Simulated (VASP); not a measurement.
# Zn2Re: a set of VASP runs, part 2 of 4

Several runs on Zn2Re, each with its own level, job or cell. The cell is invented: other elements were put on sites of a known structure type. It may not be a known or stable phase. Left out of this account: 1 further run (relaxation: it ended without a result to show).

VASP 6.6.1, plane waves and PAW; the level of theory is named at each step.

Still holding for the runs below: This run has no spin polarisation. Its electron count is odd, so without a moment it is a metal by construction. The k-mesh is coarse for a metal.

So far, pressure (GPa): step 2 (rough relaxation of the start cell) 0.144.

## Step 3: Second relaxation

Level of this step: PBE; plane waves and PAW (Zn, Re); invented cell (VASP).

A relaxation keeps the plane waves of the cell it began with, so it is repeated from the new cell, on a basis made for it.

The input, INCAR:

```
SYSTEM = Zn2Re
PREC = Normal
ENCUT = 400
EDIFF = 1E-05
NELM = 60
ISMEAR = -1
SIGMA = 0.05
LREAL = .FALSE.
ALGO = Fast
GGA = PE
NBANDS = 21
LORBIT = 11
LWAVE = .FALSE.
LCHARG = .FALSE.
IBRION = 2
NSW = 40
ISIF = 3
EDIFFG = -0.04
```

The input, POSCAR:

```
Zn2Re
1.0
    0.0000000000      2.9768025688      2.9768025688
    2.9768025688      0.0000000000      2.9768025688
    2.9768025688      2.9768025688      0.0000000000
Zn Re
2 1
Direct
    0.2500000000      0.2500000000      0.2500000000
    0.7500000000      0.7500000000      0.7500000000
    0.0000000000      0.0000000000      0.0000000000
```

The input, KPOINTS:

```
Automatic mesh
0
Gamma
5 5 5
0 0 0
```

Potentials, in the order of the species: Zn and Re (PBE family, release 64).

Command:

```sh
> mpirun -np 1 vasp_std
```

Output:

```text
[... set-up lines as in an earlier step ...]
 entering main loop
       N       E                     dE             d eps       ncg     rms          rms(c)
DAV:   1     0.130725340545E+03    0.13073E+03   -0.13451E+04   632   0.175E+03
DAV:   2    -0.528472416051E+01   -0.13601E+03   -0.12960E+03   645   0.397E+02
DAV:   3    -0.121400956597E+02   -0.68554E+01   -0.66601E+01   622   0.853E+01
DAV:   4    -0.122142882635E+02   -0.74193E-01   -0.71866E-01   590   0.751E+00
DAV:   5    -0.122151808122E+02   -0.89255E-03   -0.89223E-03   574   0.655E-01    0.179E+01
RMM:   6    -0.116257464995E+02    0.58943E+00   -0.14933E+00   529   0.208E+01    0.617E+00
RMM:   7    -0.116520929768E+02   -0.26346E-01   -0.68622E-01   568   0.496E+00    0.242E+00
RMM:   8    -0.116256794480E+02    0.26414E-01   -0.38509E-02   527   0.337E+00    0.236E+00
RMM:   9    -0.116266840869E+02   -0.10046E-02   -0.46589E-02   567   0.196E+00    0.646E-01
RMM:  10    -0.116244441444E+02    0.22399E-02   -0.39908E-03   511   0.134E+00    0.459E-02
RMM:  11    -0.116247298310E+02   -0.28569E-03   -0.30941E-03   549   0.412E-01    0.420E-02
RMM:  12    -0.116247802136E+02   -0.50383E-04   -0.83492E-04   380   0.159E-01    0.293E-02
RMM:  13    -0.116247797918E+02    0.42176E-06   -0.10765E-04   320   0.191E-01    0.244E-02
RMM:  14    -0.116247764099E+02    0.33820E-05   -0.17584E-05   282   0.209E-01
   1 F= -.11624776E+02 E0= -.11606210E+02  d E =-.116248E+02
 curvature:   0.00 expect dE= 0.000E+00 dE for cont linesearch  0.000E+00
 trial: gam= 0.00000 g(F)=  0.203E-43 g(S)=  0.883E-03 ort = 0.000E+00 (trialstep = 0.100E+01)
 search vector abs. value=  0.883E-03
 bond charge predicted
       N       E                     dE             d eps       ncg     rms          rms(c)
DAV:   1    -0.116408701091E+02   -0.16090E-01   -0.24952E-01   608   0.142E+01    0.118E+00
RMM:   2    -0.116265631061E+02    0.14307E-01   -0.67316E-02   562   0.343E+00    0.353E-01
RMM:   3    -0.116250837322E+02    0.14794E-02   -0.20819E-03   522   0.969E-01    0.228E-01
RMM:   4    -0.116247666365E+02    0.31710E-03   -0.95367E-04   532   0.323E-01    0.117E-01
RMM:   5    -0.116245466043E+02    0.22003E-03   -0.15500E-04   447   0.183E-01    0.377E-02
RMM:   6    -0.116245394508E+02    0.71535E-05   -0.42194E-05   322   0.147E-01
   2 F= -.11624539E+02 E0= -.11605936E+02  d E =0.236959E-03
 trial-energy change:    0.000237  1 .order    0.000168   -0.000883    0.001220
 step:   0.3741(harm=  0.4201)  dis= 0.00000  next Energy=   -11.624938 (dE=-0.162E-03)
 bond charge predicted
       N       E                     dE             d eps       ncg     rms          rms(c)
DAV:   1    -0.116312948671E+02   -0.67483E-02   -0.98233E-02   595   0.895E+00    0.745E-01
RMM:   2    -0.116257128301E+02    0.55820E-02   -0.27763E-02   561   0.219E+00    0.225E-01
RMM:   3    -0.116250997957E+02    0.61303E-03   -0.10085E-03   514   0.673E-01    0.145E-01
RMM:   4    -0.116249706534E+02    0.12914E-03   -0.37477E-04   472   0.244E-01    0.697E-02
RMM:   5    -0.116248835930E+02    0.87060E-04   -0.55074E-05   343   0.201E-01    0.381E-02
RMM:   6    -0.116248800629E+02    0.35302E-05   -0.19471E-05   298   0.205E-01
   3 F= -.11624880E+02 E0= -.11606296E+02  d E =-.103653E-03
 curvature:  -0.21 expect dE=-0.938E-05 dE for cont linesearch -0.938E-05
 trial: gam=-0.17467 g(F)=  0.185E-43 g(S)=  0.449E-04 ort = 0.199E-03 (trialstep = 0.875E+00)
 search vector abs. value=  0.229E-05
 reached required accuracy - stopping structural energy minimisation
```

Elapsed: 7.6 s, on 1 MPI rank of Intel Xeon Platinum 8488C (Sapphire Rapids), shared host; peak memory 0.14 GiB.

OUTCAR, selected parts (step 3):

```text
  LATTYP: Found a face centered cubic cell.
 ALAT       =     5.9536051376

The static configuration has the point symmetry O_h .

 Found     10 irreducible k-points:

   dimension x,y,z NGX =    24 NGY =   24 NGZ =   24
   dimension x,y,z NGXF=    48 NGYF=   48 NGZF=   48

   ENCUT  =  400.0 eV  29.40 Ry    5.42 a.u.   6.87  6.87  6.87*2*pi/ulx,y,z

   NELECT =      31.0000    total number of electrons

 E-fermi :   2.6074

 k-point     1 :       0.0000    0.0000    0.0000
  band No.  band energies     occupation
    ...
     12       0.4655      2.00000
     13       0.4655      2.00000
     14       0.4655      2.00000
     15       2.6524      0.57783
     16       2.6524      0.57783
     17       6.7005      0.00000
     18      10.6003      0.00000
     19      10.6003      0.00000
     20      10.6004      0.00000
     21      11.1692      0.00000

 k-point     2 :       0.2000    0.0000    0.0000
  band No.  band energies     occupation
    ...
     12      -0.2226      2.00000
     13       0.7634      2.00000
     14       0.7634      2.00000
     15       2.5000      1.79095
     16       2.5000      1.79094
     17       6.3028      0.00000
     18       7.9331      0.00000
     19       8.9438      0.00000
     20       8.9439      0.00000
     21      10.4011      0.00000

  Total        0.0305199      0.0305199      0.0305199     -0.0000000      0.0000000     -0.0000000
  in kB        0.9245982      0.9245982      0.9245982     -0.0000000      0.0000000     -0.0000000
  external PRESSURE =       0.9245982 kB  Pullay stress =       0.0000000 kB

  energy-cutoff  :      400.00
  volume of cell :       52.89
      direct lattice vectors                 reciprocal lattice vectors
    -0.000000000  2.979225737  2.979225737    -0.167828840  0.167828840  0.167828840
     2.979225737 -0.000000000  2.979225737     0.167828840 -0.167828840  0.167828840
     2.979225737  2.979225737 -0.000000000     0.167828840  0.167828840 -0.167828840

 POSITION                                       TOTAL-FORCE (eV/Angst)
 -----------------------------------------------------------------------------------
      1.48961      1.48961      1.48961         0.000000      0.000000      0.000000
      4.46884      4.46884      4.46884        -0.000000      0.000000     -0.000000
      0.00000      0.00000      0.00000         0.000000     -0.000000     -0.000000
 -----------------------------------------------------------------------------------
    total drift:                                0.000000      0.000000      0.000000

  FREE ENERGIE OF THE ION-ELECTRON SYSTEM (eV)
  ---------------------------------------------------
  free  energy   TOTEN  =       -11.6248800629 eV

  energy  without entropy=      -11.5877122657  energy(sigma->0) =      -11.60629616

 total charge
# of ion       s       p       d       tot
------------------------------------------
    1        0.656   0.497   9.720  10.874
    2        0.656   0.497   9.720  10.874
    3        0.565   0.329   4.893   5.787
--------------------------------------------------
tot          1.878   1.323  24.334  27.535

[... 4 parts as in an earlier step ...]

[... 6 further parts left out ...]
```

CONTCAR:

```
Zn2Re
   1.00000000000000
    -0.0000000000000000    2.9792257371708533    2.9792257371708533
     2.9792257371708533   -0.0000000000000000    2.9792257371708533
     2.9792257371708533    2.9792257371708533   -0.0000000000000000
  Zn              Re
     2     1
Direct
     0.2500000000000000    0.2500000000000000    0.2500000000000000
     0.7500000000000000    0.7500000000000000    0.7500000000000000
     0.0000000000000000    0.0000000000000000    0.0000000000000000
```

Little changed from the start: no atom moved by 0.005 Å and no cell edge by 0.1 %.

Numbers from this step:

* free energy (TOTEN): -11.62 eV
* energy at zero smearing: -11.61 eV
* Fermi energy: 2.607 eV
* pressure: 0.09246 GPa
* SCF cycles over all ionic steps: 26

It ends with forces that vanish by symmetry and a pressure of 0.09 GPa.

## Step 4: Reference run

A single point gives energy, forces and stress at these settings.

The input, INCAR:

```
SYSTEM = Zn2Re
PREC = Accurate
ENCUT = 400
EDIFF = 1E-06
NELM = 100
ISMEAR = -1
SIGMA = 0.05
LREAL = .FALSE.
ALGO = Normal
GGA = PE
NBANDS = 21
LORBIT = 11
LWAVE = .FALSE.
LCHARG = .FALSE.
ISIF = 2
```

The input, POSCAR:

```
Zn2Re
1.0
    0.0000000000      2.9792257372      2.9792257372
    2.9792257372      0.0000000000      2.9792257372
    2.9792257372      2.9792257372      0.0000000000
Zn Re
2 1
Direct
    0.2500000000      0.2500000000      0.2500000000
    0.7500000000      0.7500000000      0.7500000000
    0.0000000000      0.0000000000      0.0000000000
```

The input, KPOINTS:

```
Automatic mesh
0
Gamma
7 7 7
0 0 0
```

Command:

```sh
> mpirun -np 1 vasp_std
```

Output:

```text
[... set-up lines as in an earlier step ...]
 entering main loop
       N       E                     dE             d eps       ncg     rms          rms(c)
DAV:   1     0.124893612866E+03    0.12489E+03   -0.13293E+04  1262   0.175E+03
DAV:   2    -0.620655983330E+01   -0.13110E+03   -0.12570E+03  1315   0.388E+02
DAV:   3    -0.121045456106E+02   -0.58980E+01   -0.57947E+01  1207   0.801E+01
DAV:   4    -0.121558564814E+02   -0.51311E-01   -0.50622E-01  1134   0.627E+00
DAV:   5    -0.121571278548E+02   -0.12714E-02   -0.12704E-02  1228   0.879E-01    0.178E+01
DAV:   6    -0.116082703031E+02    0.54886E+00   -0.18942E+00  1360   0.287E+01    0.647E+00
DAV:   7    -0.115767609571E+02    0.31509E-01   -0.77466E-02  1271   0.317E+00    0.344E+00
DAV:   8    -0.115648061346E+02    0.11955E-01   -0.67457E-03  1148   0.115E+00    0.136E-01
DAV:   9    -0.115647600891E+02    0.46046E-04   -0.57297E-04  1255   0.404E-01    0.567E-02
DAV:  10    -0.115648010033E+02   -0.40914E-04   -0.10327E-04  1305   0.159E-01    0.397E-02
DAV:  11    -0.115648067613E+02   -0.57580E-05   -0.22360E-05  1230   0.476E-02    0.782E-03
DAV:  12    -0.115648069657E+02   -0.20439E-06   -0.17998E-06   883   0.239E-02
   1 F= -.11564807E+02 E0= -.11541971E+02  d E =-.456726E-01
```

Wall time 11 s (1 MPI rank); peak memory 0.16 GiB.

From OUTCAR (step 4):

```text
  LATTYP: Found a face centered cubic cell.
 ALAT       =     5.9584514744

The static configuration has the point symmetry O_h .

 Found     20 irreducible k-points:

   k-points           NKPTS =     20   k-points in BZ     NKDIM =     20   number of bands    NBANDS=     21

   dimension x,y,z NGX =    28 NGY =   28 NGZ =   28
   dimension x,y,z NGXF=    56 NGYF=   56 NGZF=   56

   NELECT =      31.0000    total number of electrons

 E-fermi :   2.6369

 k-point     1 :       0.0000    0.0000    0.0000
  band No.  band energies     occupation
    ...
     12       0.4646      2.00000
     13       0.4646      2.00000
     14       0.4646      2.00000
     15       2.6559      0.81219
     16       2.6559      0.81219
     17       6.6956      0.00000
     18      10.6001      0.00000
     19      10.6001      0.00000
     20      10.6001      0.00000
     21      11.1669      0.00000

 k-point     2 :       0.1429    0.0000    0.0000
  band No.  band energies     occupation
    ...
     12       0.0748      2.00000
     13       0.6306      2.00000
     14       0.6306      2.00000
     15       2.5586      1.65464
     16       2.5586      1.65464
     17       7.0372      0.00000
     18       8.0349      0.00000
     19       9.5661      0.00000
     20       9.5661      0.00000
     21      10.6002      0.00000

  Total        0.0270030      0.0270030      0.0270030     -0.0000000     -0.0000000      0.0000000
  in kB        0.8180535      0.8180535      0.8180535     -0.0000000     -0.0000000      0.0000000
  external PRESSURE =       0.8180535 kB  Pullay stress =       0.0000000 kB

  energy-cutoff  :      400.00
  volume of cell :       52.89
      direct lattice vectors                 reciprocal lattice vectors
     0.000000000  2.979225737  2.979225737    -0.167828840  0.167828840  0.167828840
     2.979225737  0.000000000  2.979225737     0.167828840 -0.167828840  0.167828840
     2.979225737  2.979225737  0.000000000     0.167828840  0.167828840 -0.167828840

 POSITION                                       TOTAL-FORCE (eV/Angst)
 -----------------------------------------------------------------------------------
      1.48961      1.48961      1.48961        -0.000000     -0.000000     -0.000000
      4.46884      4.46884      4.46884         0.000000      0.000000      0.000000
      0.00000      0.00000      0.00000         0.000000     -0.000000      0.000000
 -----------------------------------------------------------------------------------
    total drift:                                0.000000      0.000000      0.000000

  FREE ENERGIE OF THE ION-ELECTRON SYSTEM (eV)
  ---------------------------------------------------
  free  energy   TOTEN  =       -11.5648069657 eV

  energy  without entropy=      -11.5191344147  energy(sigma->0) =      -11.54197069

 total charge
# of ion       s       p       d       tot
------------------------------------------
    1        0.657   0.496   9.720  10.873
    2        0.657   0.496   9.720  10.873
    3        0.563   0.330   4.893   5.787
--------------------------------------------------
tot          1.878   1.322  24.334  27.533

[... 3 parts as in an earlier step ...]

[... 6 further parts left out ...]
```

Numbers from this step:

```
SCF cycles              : 12
irreducible k-points    : 20
free energy (TOTEN)     : -11.56 eV
energy at zero smearing : -11.54 eV
Fermi energy            : 2.637 eV
pressure                : 0.08181 GPa
```

The pressure is 0.08 GPa and the largest force 0.000 eV/Å.

(Continued in part 3 of 4.)

[Lines on the potential files, build, host, timing and source positions are cut from VASP's logs without a mark.]

[Logs are printed without paths, hosts, clocks, repeated set-up lines and the standing remarks that a program may print on its own settings, such as how far it seeks lower states.]

[Hosts, paths, dates, database ids (printed as entryN), source tags and the programs' standing remarks are cut or masked in the printed files.]

[A measured line is paired with the nearest computed mode of its activity, which favours agreement.]

[In band tables of VASP the shares of atoms and orbitals are scaled to a sum of 1 inside the atoms' spheres.]
